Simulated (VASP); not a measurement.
# Si (P6_3/mmc) in VASP: settings compared, part 2 of 2

VASP 6.6.1. Earlier steps stand in the parts before.

**4. Single point, revPBE**

Input file INCAR:

```
SYSTEM = Si
PREC = Accurate
ENCUT = 520
EDIFF = 1E-6
ISMEAR = 1
SIGMA = 0.05
LREAL = .False.
LASPH = .True.
NELM = 60
ALGO = Normal
ISIF = 2
LWAVE = .False.
LCHARG = .True.
GGA = RE
LELF = .True.
LVHAR = .True.
NBANDS = 11
```

Input file KPOINTS:

```
Automatic mesh
0
Gamma
  15 15 8
  0 0 0
```

Input file POSCAR:

```
Si
1.0
    2.4440000000      0.0000000000      0.0000000000
   -1.2220000000      2.1165660868      0.0000000000
    0.0000000000      0.0000000000      4.1520000000
Si
2
Direct
    0.3333330000      0.6666670000      0.2500000000
    0.6666670000      0.3333330000      0.7500000000
```

Potentials or basis: VASP PAW PBE potentials, release 64 (Si).

Started as:

```sh
cat potpaw_PBE.64/Si/POTCAR > POTCAR
mpirun -np 1 vasp_std > vasp.out
```

OUTCAR:

```text
SYSTEM = Si
   PREC = Accurate
   ENCUT = 520
   EDIFF = 1E-6
   ISMEAR = 1
   LREAL = .False.
   LASPH = .True.
   NELM = 60
   ISIF = 2
   GGA = RE

 ion  position               nearest neighbor table
   1  0.333  0.667  0.250-   2 2.51   2 2.51   2 2.51   2 2.51   2 2.51   2 2.51
   2  0.667  0.333  0.750-   1 2.51   1 2.51   1 2.51   1 2.51   1 2.51   1 2.51

  LATTYP: Found a hexagonal cell.
 ALAT       =     2.4440000000
 C/A-ratio  =     1.6988543372

  Lattice vectors:

 A1 = (   2.4440000000,   0.0000000000,   0.0000000000)
 A2 = (  -1.2220000000,   2.1165660868,   0.0000000000)
 A3 = (   0.0000000000,   0.0000000000,   4.1520000000)

Analysis of symmetry for initial positions (statically):
=====================================================================
 Subroutine PRICEL returns:
 Original cell was already a primitive cell.

 Routine SETGRP: Setting up the symmetry group for a
 hexagonal supercell.

 Subroutine GETGRP returns: Found 24 space group operations
 (whereof 12 operations were pure point group operations)
 out of a pool of 24 trial point group operations.

The static configuration has the point symmetry D_3d.
[... 174 lines left out ...]
      3       5.4212      2.00000
      4      26.1435      0.00000
      5      26.1435      0.00000
      6      26.4076      0.00000
      7      26.4694      0.00000
      8      26.4694      0.00000
      9      28.7035      0.00000
     10      30.9374      0.00000
     11      31.9956      0.00000
[... 309 lines left out ...]
 k-point    24 :       0.4000    0.2000    0.0000
  band No.  band energies     occupation
      1       5.9138      2.00000
      2       6.0195      2.00000
      3      11.6861      2.00000
      4      13.2612      2.00000
      5      13.5021      2.00000
      6      14.4397      2.00587
      7      15.7212      0.00000
      8      20.2681      0.00000
      9      20.4377      0.00000
     10      29.8700      0.00000
     11      34.6014      0.00000

 [... further k-points ...]

------------------------ aborting loop because EDIFF is reached ----------------------------------------

  FORCE on cell =-STRESS in cart. coord.  units (eV):
  Direction    XX          YY          ZZ          XY          YZ          ZX
  --------------------------------------------------------------------------------------
  -------------------------------------------------------------------------------------
  Total        6.7430174      6.7430174      6.7441373      0.0000000      0.0000000      0.0000000
  in kB      503.0075258    503.0075257    503.0910665      0.0000000      0.0000000      0.0000000
  external PRESSURE =     503.0353726 kB  Pullay stress =       0.0000000 kB

 VOLUME and BASIS-vectors are now :
 -----------------------------------------------------------------------------
  energy-cutoff  :      520.00
  volume of cell :       21.48
      direct lattice vectors                 reciprocal lattice vectors
     2.444000000  0.000000000  0.000000000     0.409165303  0.236231698  0.000000000
    -1.222000000  2.116566087  0.000000000     0.000000000  0.472463395  0.000000000
     0.000000000  0.000000000  4.152000000     0.000000000  0.000000000  0.240847784

 POSITION                                       TOTAL-FORCE (eV/Angst)
 -----------------------------------------------------------------------------------
     -0.00000      1.41104      1.03800         0.000000      0.000000      0.000000
      1.22200      0.70552      3.11400        -0.000000      0.000000      0.000000
 -----------------------------------------------------------------------------------
    total drift:                               -0.000003     -0.000003     -0.000002

  FREE ENERGIE OF THE ION-ELECTRON SYSTEM (eV)
  ---------------------------------------------------
  free  energy   TOTEN  =        -8.5066493711 eV

  energy  without entropy=       -8.5065231473  energy(sigma->0) =       -8.50660730
```

OSZICAR:

```text
N       E                     dE             d eps       ncg     rms          rms(c)
DAV:   1     0.729888219088E+01    0.72989E+01   -0.36871E+03  2970   0.633E+02
DAV:   2    -0.822336562002E+01   -0.15522E+02   -0.14933E+02  3879   0.910E+01
DAV:   3    -0.858462348861E+01   -0.36126E+00   -0.36050E+00  3876   0.111E+01
DAV:   4    -0.858545188875E+01   -0.82840E-03   -0.82835E-03  3631   0.664E-01
DAV:   5    -0.858545381843E+01   -0.19297E-05   -0.19284E-05  3750   0.293E-02    0.764E+00
DAV:   6    -0.853661326488E+01    0.48841E-01   -0.70642E-03  3391   0.444E-01    0.427E+00
DAV:   7    -0.850695292895E+01    0.29660E-01   -0.15151E-02  3270   0.658E-01    0.260E-01
DAV:   8    -0.850665508695E+01    0.29784E-03   -0.20354E-04  4195   0.101E-01    0.575E-02
DAV:   9    -0.850665016992E+01    0.49170E-05   -0.63411E-06  3552   0.146E-02    0.257E-03
DAV:  10    -0.850664937109E+01    0.79883E-06   -0.18695E-07  2349   0.269E-03
   1 F= -.85066494E+01 E0= -.85066073E+01  d E =-.126224E-03
```

stdout:

```text
POSCAR found type information on POSCAR Si
 POSCAR found :  1 types and       2 ions
 scaLAPACK will be used
 -----------------------------------------------------------------------------
|                                                                             |
|                                                                             |
|     You enforced a specific xc type in the INCAR file but a different       |
|     I HOPE YOU KNOW WHAT YOU ARE DOING!                                     |
|                                                                             |
 -----------------------------------------------------------------------------

 LDA part: xc-table for (Slater+PW92), standard interpolation
 POSCAR, INCAR and KPOINTS ok, starting setup
 FFT: planning ... GRIDC
 FFT: planning ... GRID_SOFT
 FFT: planning ... GRID
 WAVECAR not read
 entering main loop
```

Wall time 16 s (1 thread of Intel Xeon Platinum 8375C at 2.90GHz (Ice Lake), shared host); peak memory 0.14 GiB.

What came out:

| Property | Result |
| --- | --- |
| Free energy | -8.5066 eV |
| Pressure | 50.3 GPa |
| Band gap on the k mesh | zero (bands 4 and 5 overlap by 15.31 eV) |

Levels at points of the mesh, in eV from the Fermi level:
| k point | band 1 | band 2 | band 3 | band 4 | band 5 | band 6 | band 7 | band 8 | band 9 |
| --- | --- | --- | --- | --- | --- | --- | --- | --- | --- |
| (0.00, 0.00, 0.00) | -17.40 | -9.19 | -9.13 | 11.59 | 11.59 | 11.85 | 11.92 | 11.92 | 14.15 |
| (0.00, 0.00, 0.50) | -15.30 | -15.30 | 0.65 | 0.65 | 12.90 | 12.90 | 12.90 | 12.90 | 14.17 |

Caveat: the cell stands under pressure; the PAW data sets were made with another functional, which shifts forces and pressure a little.

**5. Single point, BLYP**

Input file INCAR:

```
AGGAC = 1.0
AGGAX = 1.0
ALDAC = 0.0
ALDAX = 1.0
ALGO = Normal
EDIFF = 1E-6
ENCUT = 520
GGA = B5
ISIF = 2
ISMEAR = 1
LASPH = T
LCHARG = F
LREAL = F
LWAVE = F
NBANDS = 11
NELM = 80
PREC = Accurate
SIGMA = 0.05
```

Input file KPOINTS:

```
k-points
0
Gamma
  15 15 8
```

POSCAR is that of step 4.

Started as:

```sh
cat potpaw_PBE.64/Si/POTCAR > POTCAR
mpirun -np 1 vasp_std > vasp.out
```

Wall time 16 s (1 thread of Intel Xeon Platinum 8375C at 2.90GHz (Ice Lake), shared host); peak memory 0.14 GiB.

Results (log left out):

```
Free energy            : -6.1899 eV
Pressure               : 59.4 GPa
Band gap on the k mesh : zero (bands 4 and 5 overlap by 15.27 eV)
```

Stress tensor (GPa, compression positive):
```
58.89  0.00  0.00
 0.00 58.89  0.00
 0.00  0.00 60.45
```

Levels at points of the mesh, in eV from the Fermi level:
```
           k point  band 1  band 2  band 3  band 4  band 5  band 6  band 7  band 8
(0.00, 0.00, 0.00)  -17.36   -9.20   -9.08   11.43   11.43   11.90   11.97   11.97
(0.00, 0.00, 0.50)  -15.27  -15.27    0.65    0.65   12.91   12.91   12.91   12.91
```

Caveat: the cell stands under pressure; the PAW data sets were made with another functional, which shifts forces and pressure a little.

**6. The runs side by side**

| level | potentials or basis | gap on the mesh (eV) | pressure (GPa) |
| --- | --- | --- | --- |
| LDA | VASP PAW LDA potentials, release 64 (Si) | none | 42.5 |
| PBEsol | VASP PAW PBE potentials, release 64 (Si) | none | 46.1 |
| revPBE | VASP PAW PBE potentials, release 64 (Si) | none | 50.3 |
| BLYP | VASP PAW PBE potentials, release 64 (Si) | none | 59.4 |

Alike in all rows: task single point; no spin polarisation; cell as given; k mesh 15 × 15 × 8; cutoff (eV) 520; smearing methfessel-paxton 0.05 eV.

Caveats: the cell stands under pressure; the PAW data sets were made with another functional, which shifts forces and pressure a little (at least some runs).

Total energies depend on the potentials used, so only differences within one code and one set of settings carry meaning.
